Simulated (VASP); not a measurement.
# Li3Pt (I4/mmm) in VASP: a series of runs

Runs on Li3Pt. Level: PBEsol. Tasks: single point.

All numbers are computed with VASP 6.6.1; they aren't measurements. Logs are shortened: lines on timing, memory, paths and dates and some standing lists are left out, and cuts for length are marked.

**1. The cell of the first run**

It takes space group I4/mmm (No. 139, tetragonal). Conventional cell: a = 3.993 Å, b = 3.993 Å, c = 7.400 Å, α = 90.00°, β = 90.00°, γ = 90.00°. Within 3.7 Å of Li (site symmetry -4m2) lie 10 Li at 2.72 to 3.70 Å and 4 Pt at 2.72 Å. Within 3.7 Å of Li (site symmetry 4/mmm) lie 8 Li at 2.72 Å and 6 Pt at 2.82 to 3.70 Å. Pt (site symmetry 4/mmm) has 14 Li at 2.72 to 3.70 Å within 3.7 Å.

**2. Single point, PBEsol**

Input file INCAR:

```
SYSTEM = Li3Pt
PREC = Accurate
ENCUT = 520
EDIFF = 1E-7
ISMEAR = 1
SIGMA = 0.15
LREAL = .False.
LASPH = .True.
NELM = 80
ALGO = Normal
ISIF = 2
LWAVE = .False.
LCHARG = .True.
GGA = PS
LELF = .True.
LVHAR = .True.
NBANDS = 18
```

Input file KPOINTS:

```
regular mesh
0
Gamma
  8 8 8
  0 0 0
```

Input file POSCAR:

```
Li3Pt
1.0
   -1.9964819538      1.9964819538      3.6999856249
    1.9964819538     -1.9964819538      3.6999856249
    1.9964819538      1.9964819538     -3.6999856249
Li Pt
3 1
Direct
    0.7500000000      0.2500000000      0.5000000000
    0.2500000000      0.7500000000      0.5000000000
    0.5000000000      0.5000000000      0.0000000000
    0.0000000000      0.0000000000      0.0000000000
```

Potentials or basis: VASP PAW PBE potentials, release 64 (Li_sv, Pt).

The run is started by

```
$ cat potpaw_PBE.64/Li_sv/POTCAR potpaw_PBE.64/Pt/POTCAR > POTCAR
$ mpirun -np 1 vasp_std > vasp.out
```

OUTCAR:

```text
SYSTEM = Li3Pt
   PREC = Accurate
   ENCUT = 520
   EDIFF = 1E-7
   ISMEAR = 1
   LREAL = .False.
   LASPH = .True.
   NELM = 80
   ISIF = 2
   GGA = PS

 ion  position               nearest neighbor table
   1  0.750  0.250  0.500-   4 2.72   4 2.72   4 2.72   4 2.72
   2  0.250  0.750  0.500-   4 2.72   4 2.72   4 2.72   4 2.72
   3  0.500  0.500  0.000-   4 2.82   4 2.82   4 2.82   4 2.82
   4  0.000  0.000  0.000-   1 2.72   2 2.72   1 2.72   2 2.72   1 2.72   2 2.72   1 2.72   2 2.72
                             3 2.82   3 2.82   3 2.82   3 2.82

  LATTYP: Found a body centered tetragonal cell.
 ALAT       =     3.9929639076
 C/A-ratio  =     1.8532527268

  Lattice vectors:

 A1 = (  -1.9964819538,   1.9964819538,   3.6999856249)
 A2 = (   1.9964819538,  -1.9964819538,   3.6999856249)
 A3 = (   1.9964819538,   1.9964819538,  -3.6999856249)

Analysis of symmetry for initial positions (statically):
=====================================================================
 Subroutine PRICEL returns:
 Original cell was already a primitive cell.

 Routine SETGRP: Setting up the symmetry group for a
 body centered tetragonal supercell.

 Subroutine GETGRP returns: Found 16 space group operations
 (whereof 16 operations were pure point group operations)
 out of a pool of 16 trial point group operations.

The static configuration has the point symmetry D_4h.

Analysis of symmetry for dynamics (positions and initial velocities):
=====================================================================
 Subroutine PRICEL returns:
 Original cell was already a primitive cell.

 Routine SETGRP: Setting up the symmetry group for a
 body centered tetragonal supercell.

 Subroutine GETGRP returns: Found 16 space group operations
 (whereof 16 operations were pure point group operations)
 out of a pool of 16 trial point group operations.

The dynamic configuration has the point symmetry D_4h.

 Subroutine INISYM returns: Found 16 space group operations
 (whereof 16 operations are pure point group operations),
 and found     1 'primitive' translations

----------------------------------------------------------------------------------------

                                     Primitive cell

  volume of cell :      58.9917

  direct lattice vectors                    reciprocal lattice vectors
    -1.996481954  1.996481954  3.699985625     0.000000000  0.250440531  0.135135660
     1.996481954 -1.996481954  3.699985625     0.250440531  0.000000000  0.135135660
     1.996481954  1.996481954 -3.699985625     0.250440531  0.250440531  0.000000000

  length of vectors
     4.654221096  4.654221096  4.654221096     0.284573551  0.284573551  0.354176395

  position of ions in fractional coordinates (direct lattice)
     0.750000000  0.250000000  0.500000000
     0.250000000  0.750000000  0.500000000
     0.500000000  0.500000000  0.000000000
     0.000000000  0.000000000  0.000000000

  ion indices of the primitive-cell ions
   primitive index   ion index
                 1           1
                 2           2
                 3           3
                 4           4

----------------------------------------------------------------------------------------

 KPOINTS: regular mesh

Automatic generation of k-mesh.
 Grid dimensions read from file:
 generate k-points for:    8    8    8

 Generating k-lattice:

  Cartesian coordinates                     Fractional coordinates (reciprocal lattice)
     0.000000000  0.031305066  0.016891958     0.125000000  0.000000000  0.000000000
     0.031305066  0.000000000  0.016891958     0.000000000  0.125000000  0.000000000
     0.031305066  0.031305066  0.000000000     0.000000000  0.000000000  0.125000000

  Length of vectors
     0.035571694  0.035571694  0.044272049

  Shift w.r.t. Gamma in fractional coordinates (k-lattice)
     0.000000000  0.000000000  0.000000000

 Subroutine IBZKPT returns following result:
 ===========================================

 Found     59 irreducible k-points:

 Following reciprocal coordinates:
            Coordinates               Weight
  0.000000  0.000000  0.000000      1.000000
  0.125000 -0.000000  0.000000      8.000000
  0.250000 -0.000000  0.000000      8.000000
  0.375000  0.000000  0.000000      8.000000
  0.500000 -0.000000  0.000000      4.000000
  0.125000  0.125000  0.000000      8.000000
[... 16 lines left out ...]
  0.250000  0.125000  0.125000     16.000000
  0.375000  0.125000  0.125000      8.000000
 [... further k-points ...]
   k-points           NKPTS =     59   k-points in BZ     NKDIM =     59   number of bands    NBANDS=     18
   number of dos      NEDOS =    301   number of ions     NIONS =      4
   total plane-waves  NPLWV =  46656
   dimension x,y,z NGX =    36 NGY =   36 NGZ =   36
   dimension x,y,z NGXF=    72 NGYF=   72 NGZF=   72
   ions per type =               3   1
   NGX,Y,Z   is equivalent  to a cutoff of  12.86, 12.86, 12.86 a.u.
   NGXF,Y,Z  is equivalent  to a cutoff of  25.72, 25.72, 25.72 a.u.
 SYSTEM =  Li3Pt
   PREC   = accura    normal or accurate (medium, high low for compatibility)
   ISTART =      0    job   : 0-new  1-cont  2-samecut
   ICHARG =      2    charge: 1-file 2-atom 10-const
   ISPIN  =      1    spin polarized calculation?
   LNONCOLLINEAR =      F non collinear calculations
   LSORBIT =      F    spin-orbit coupling
   LASPH  =      T    aspherical Exc in radial PAW
   ENCUT  =  520.0 eV  38.22 Ry    6.18 a.u.   8.65  8.65  8.65*2*pi/ulx,y,z
   NELM   =     80;   NELMIN=  2; NELMDL= -5     # of ELM steps
   EDIFF  = 0.1E-06   stopping-criterion for ELM
   LREAL  =      F    real-space projection
   EDIFFG = 0.1E-05   stopping-criterion for IOM
   NSW    =      0    number of steps for IOM
   IBRION =     -1    ionic relax: 0-MD 1-quasi-New 2-CG
   NFREE  =      0    steps in history (QN), initial steepest desc. (CG)
   ISIF   =      2    stress and relaxation
   ISYM   =      2    0-nonsym 1-usesym 2-fastsym
   POTIM  = 0.5000    time-step for ionic-motion
   TEBEG  =    0.0;   TEEND  =   0.0 temperature during run
   PSTRESS=    0.0 pullay stress
   NELECT =      19.0000    total number of electrons
   NUPDOWN=      -1.0000    fix difference up-down
   EMIN   =  10.00;   EMAX   =-10.00  energy-range for DOS
   EFERMI =   0.00;   METHOD = LEGACY
   ISMEAR =     1;   SIGMA  =   0.15  broadening in eV -4-tet -1-fermi 0-gaus
   EFERMI_NEDOS =   21; number of points for ismear=-14 and -15
   IALGO  =     38    algorithm
   IMIX   =      4    mixing-type and parameters
     AMIX     =   0.40;   BMIX     =  1.00
     AMIX_MAG =   1.60;   BMIX_MAG =  1.00
  volume/ion in A,a.u.               =      14.75        99.52
  Fermi-wavevector in a.u.,A,eV,Ry     =   1.122180  2.120612 17.133645  1.259287
  Thomas-Fermi vector in A             =   2.258838
   LORBIT       =      0    0 simple, 1 ext, 2 COOP (PROOUT), +10 PAW based schemes
   GGA     = PS    functional components
   LHFCALC =     F    Hartree Fock is set to
   AEXX    =    0.0000 exact exchange contribution
   IVDW    =     0    specifies the selected vdW correction
   LEPSILON=     F    determine dielectric tensor
   LRPA    =     F    only Hartree local field effects (RPA)
 non-spin polarized calculation
 Methfessel and Paxton  Order N= 1 SIGMA  =   0.15
  energy-cutoff  :      520.00
  volume of cell :       58.99
 maximum number of plane-waves:      1621
   NGX = 17   NGY = 17   NGZ = 17

 number of electron      18.9999995 magnetization

 Free energy of the ion-electron system (eV)
  ---------------------------------------------------
  ext. energy  EPLUGINS =         0.00000000
  ---------------------------------------------------
  free energy    TOTEN  =       -14.20933946 eV

  energy without entropy =      -14.20692097  energy(sigma->0) =      -14.20853329

 E-fermi :   3.4212     XC(G=0):  -9.3847

 val. band max:        3.4014249058   @ k =  -0.3750   0.3750   0.1250
 cond. band min:       3.4251576119   @ k =  -0.3750   0.3750   0.2500
 fundamental gap:      0.0237327061
 Fermi energy:         3.4211747506

 k-point     1 :       0.0000    0.0000    0.0000
  band No.  band energies     occupation
      1     -41.6340      2.00000
      2     -41.3858      2.00000
      3     -41.3561      2.00000
      4      -1.8968      2.00000
      5       0.7863      2.00000
      6       1.0902      2.00000
[... 10 lines left out ...]
     17      12.1888      0.00000
     18      13.8787      0.00000

 k-point     2 :       0.1250   -0.0000    0.0000
  band No.  band energies     occupation
      1     -41.6334      2.00000
      2     -41.3848      2.00000
      3     -41.3575      2.00000
      4      -1.7459      2.00000
      5       0.8304      2.00000
      6       1.0339      2.00000
[... 10 lines left out ...]
     17      12.8400      0.00000
     18      13.1756      0.00000

 k-point     3 :       0.2500   -0.0000    0.0000
  band No.  band energies     occupation
      1     -41.6320      2.00000
      2     -41.3821      2.00000
      3     -41.3609      2.00000
      4      -1.3259      2.00000
      5       0.8402      2.00000
      6       0.9652      2.00000
[... 10 lines left out ...]
     17      12.9990      0.00000
     18      13.6085      0.00000

 k-point     4 :       0.3750    0.0000    0.0000
  band No.  band energies     occupation
      1     -41.6306      2.00000
      2     -41.3777      2.00000
      3     -41.3662      2.00000
      4      -0.7898      2.00000
      5       0.7022      2.00000
      6       1.1739      2.00000
[... 375 lines left out ...]
      4      -0.8512      2.00000
      5       1.0001      2.00000
      6       1.0599      2.00000
[... 10 lines left out ...]
     17      14.2555      0.00000
     18      15.1288      0.00000

 k-point    23 :       0.2500    0.1250    0.1250
  band No.  band energies     occupation
      1     -41.6299      2.00000
      2     -41.3763      2.00000
      3     -41.3680      2.00000
      4      -0.2774      2.00000
      5       0.8952      2.00000
      6       1.0502      2.00000
[... 10 lines left out ...]
     17      14.5472      0.00000
     18      15.8642      0.00000

 k-point    24 :       0.3750    0.1250    0.1250
  band No.  band energies     occupation
      1     -41.6295      2.00000
      2     -41.3726      2.00000
      3     -41.3719      2.00000
      4       0.0280      2.00000
      5       0.8397      2.00000
      6       1.0165      2.00000
[... 10 lines left out ...]
     17      14.7272      0.00000
     18      16.2842      0.00000

 [... further k-points ...]

------------------------ aborting loop because EDIFF is reached ----------------------------------------

  FORCE on cell =-STRESS in cart. coord.  units (eV):
  Direction    XX          YY          ZZ          XY          YZ          ZX
  --------------------------------------------------------------------------------------
  -------------------------------------------------------------------------------------
  Total       -1.2147164     -1.2147164     -1.5899034      0.0000000      0.0000000      0.0000000
  in kB      -32.9909387    -32.9909387    -43.1807830      0.0000000      0.0000000      0.0000000
  external PRESSURE =     -36.3875535 kB  Pullay stress =       0.0000000 kB

 VOLUME and BASIS-vectors are now :
 -----------------------------------------------------------------------------
  energy-cutoff  :      520.00
  volume of cell :       58.99
      direct lattice vectors                 reciprocal lattice vectors
    -1.996481954  1.996481954  3.699985625     0.000000000  0.250440531  0.135135660
     1.996481954 -1.996481954  3.699985625     0.250440531  0.000000000  0.135135660
     1.996481954  1.996481954 -3.699985625     0.250440531  0.250440531  0.000000000

 POSITION                                       TOTAL-FORCE (eV/Angst)
 -----------------------------------------------------------------------------------
      0.00000      1.99648      1.84999         0.000000     -0.000000      0.000000
      1.99648      0.00000      1.84999        -0.000000      0.000000     -0.000000
      0.00000      0.00000      3.69999         0.000000      0.000000     -0.000000
      0.00000      0.00000      0.00000         0.000000      0.000000     -0.000000
 -----------------------------------------------------------------------------------
    total drift:                                0.000000      0.000000      0.000000

  FREE ENERGIE OF THE ION-ELECTRON SYSTEM (eV)
  ---------------------------------------------------
  free  energy   TOTEN  =       -14.2093394588 eV

  energy  without entropy=      -14.2069209668  energy(sigma->0) =      -14.20853329
```

Run time: 41 s. Hardware: 1 thread of Intel Xeon Platinum 8488C (Sapphire Rapids), shared host; peak memory 0.23 GiB.

Results:

```yaml
Free_energy: -14.2093 eV
Band_gap_on_the_k_mesh: zero (an odd number of electrons rules out a gap without spin polarisation)
```

Caveat: the cutoff is under 1.25 times the usual one of these potentials, so pressure, stress and relaxed cells hold a basis-set (Pulay) error; the PAW data sets were made with another functional, which shifts forces and pressure a little; spin-orbit coupling is left out, which moves the levels of the heavy elements.

(Continued in part 2 of 2.)

The gap in the log of VASP goes by the Fermi energy; the results here count the filled bands.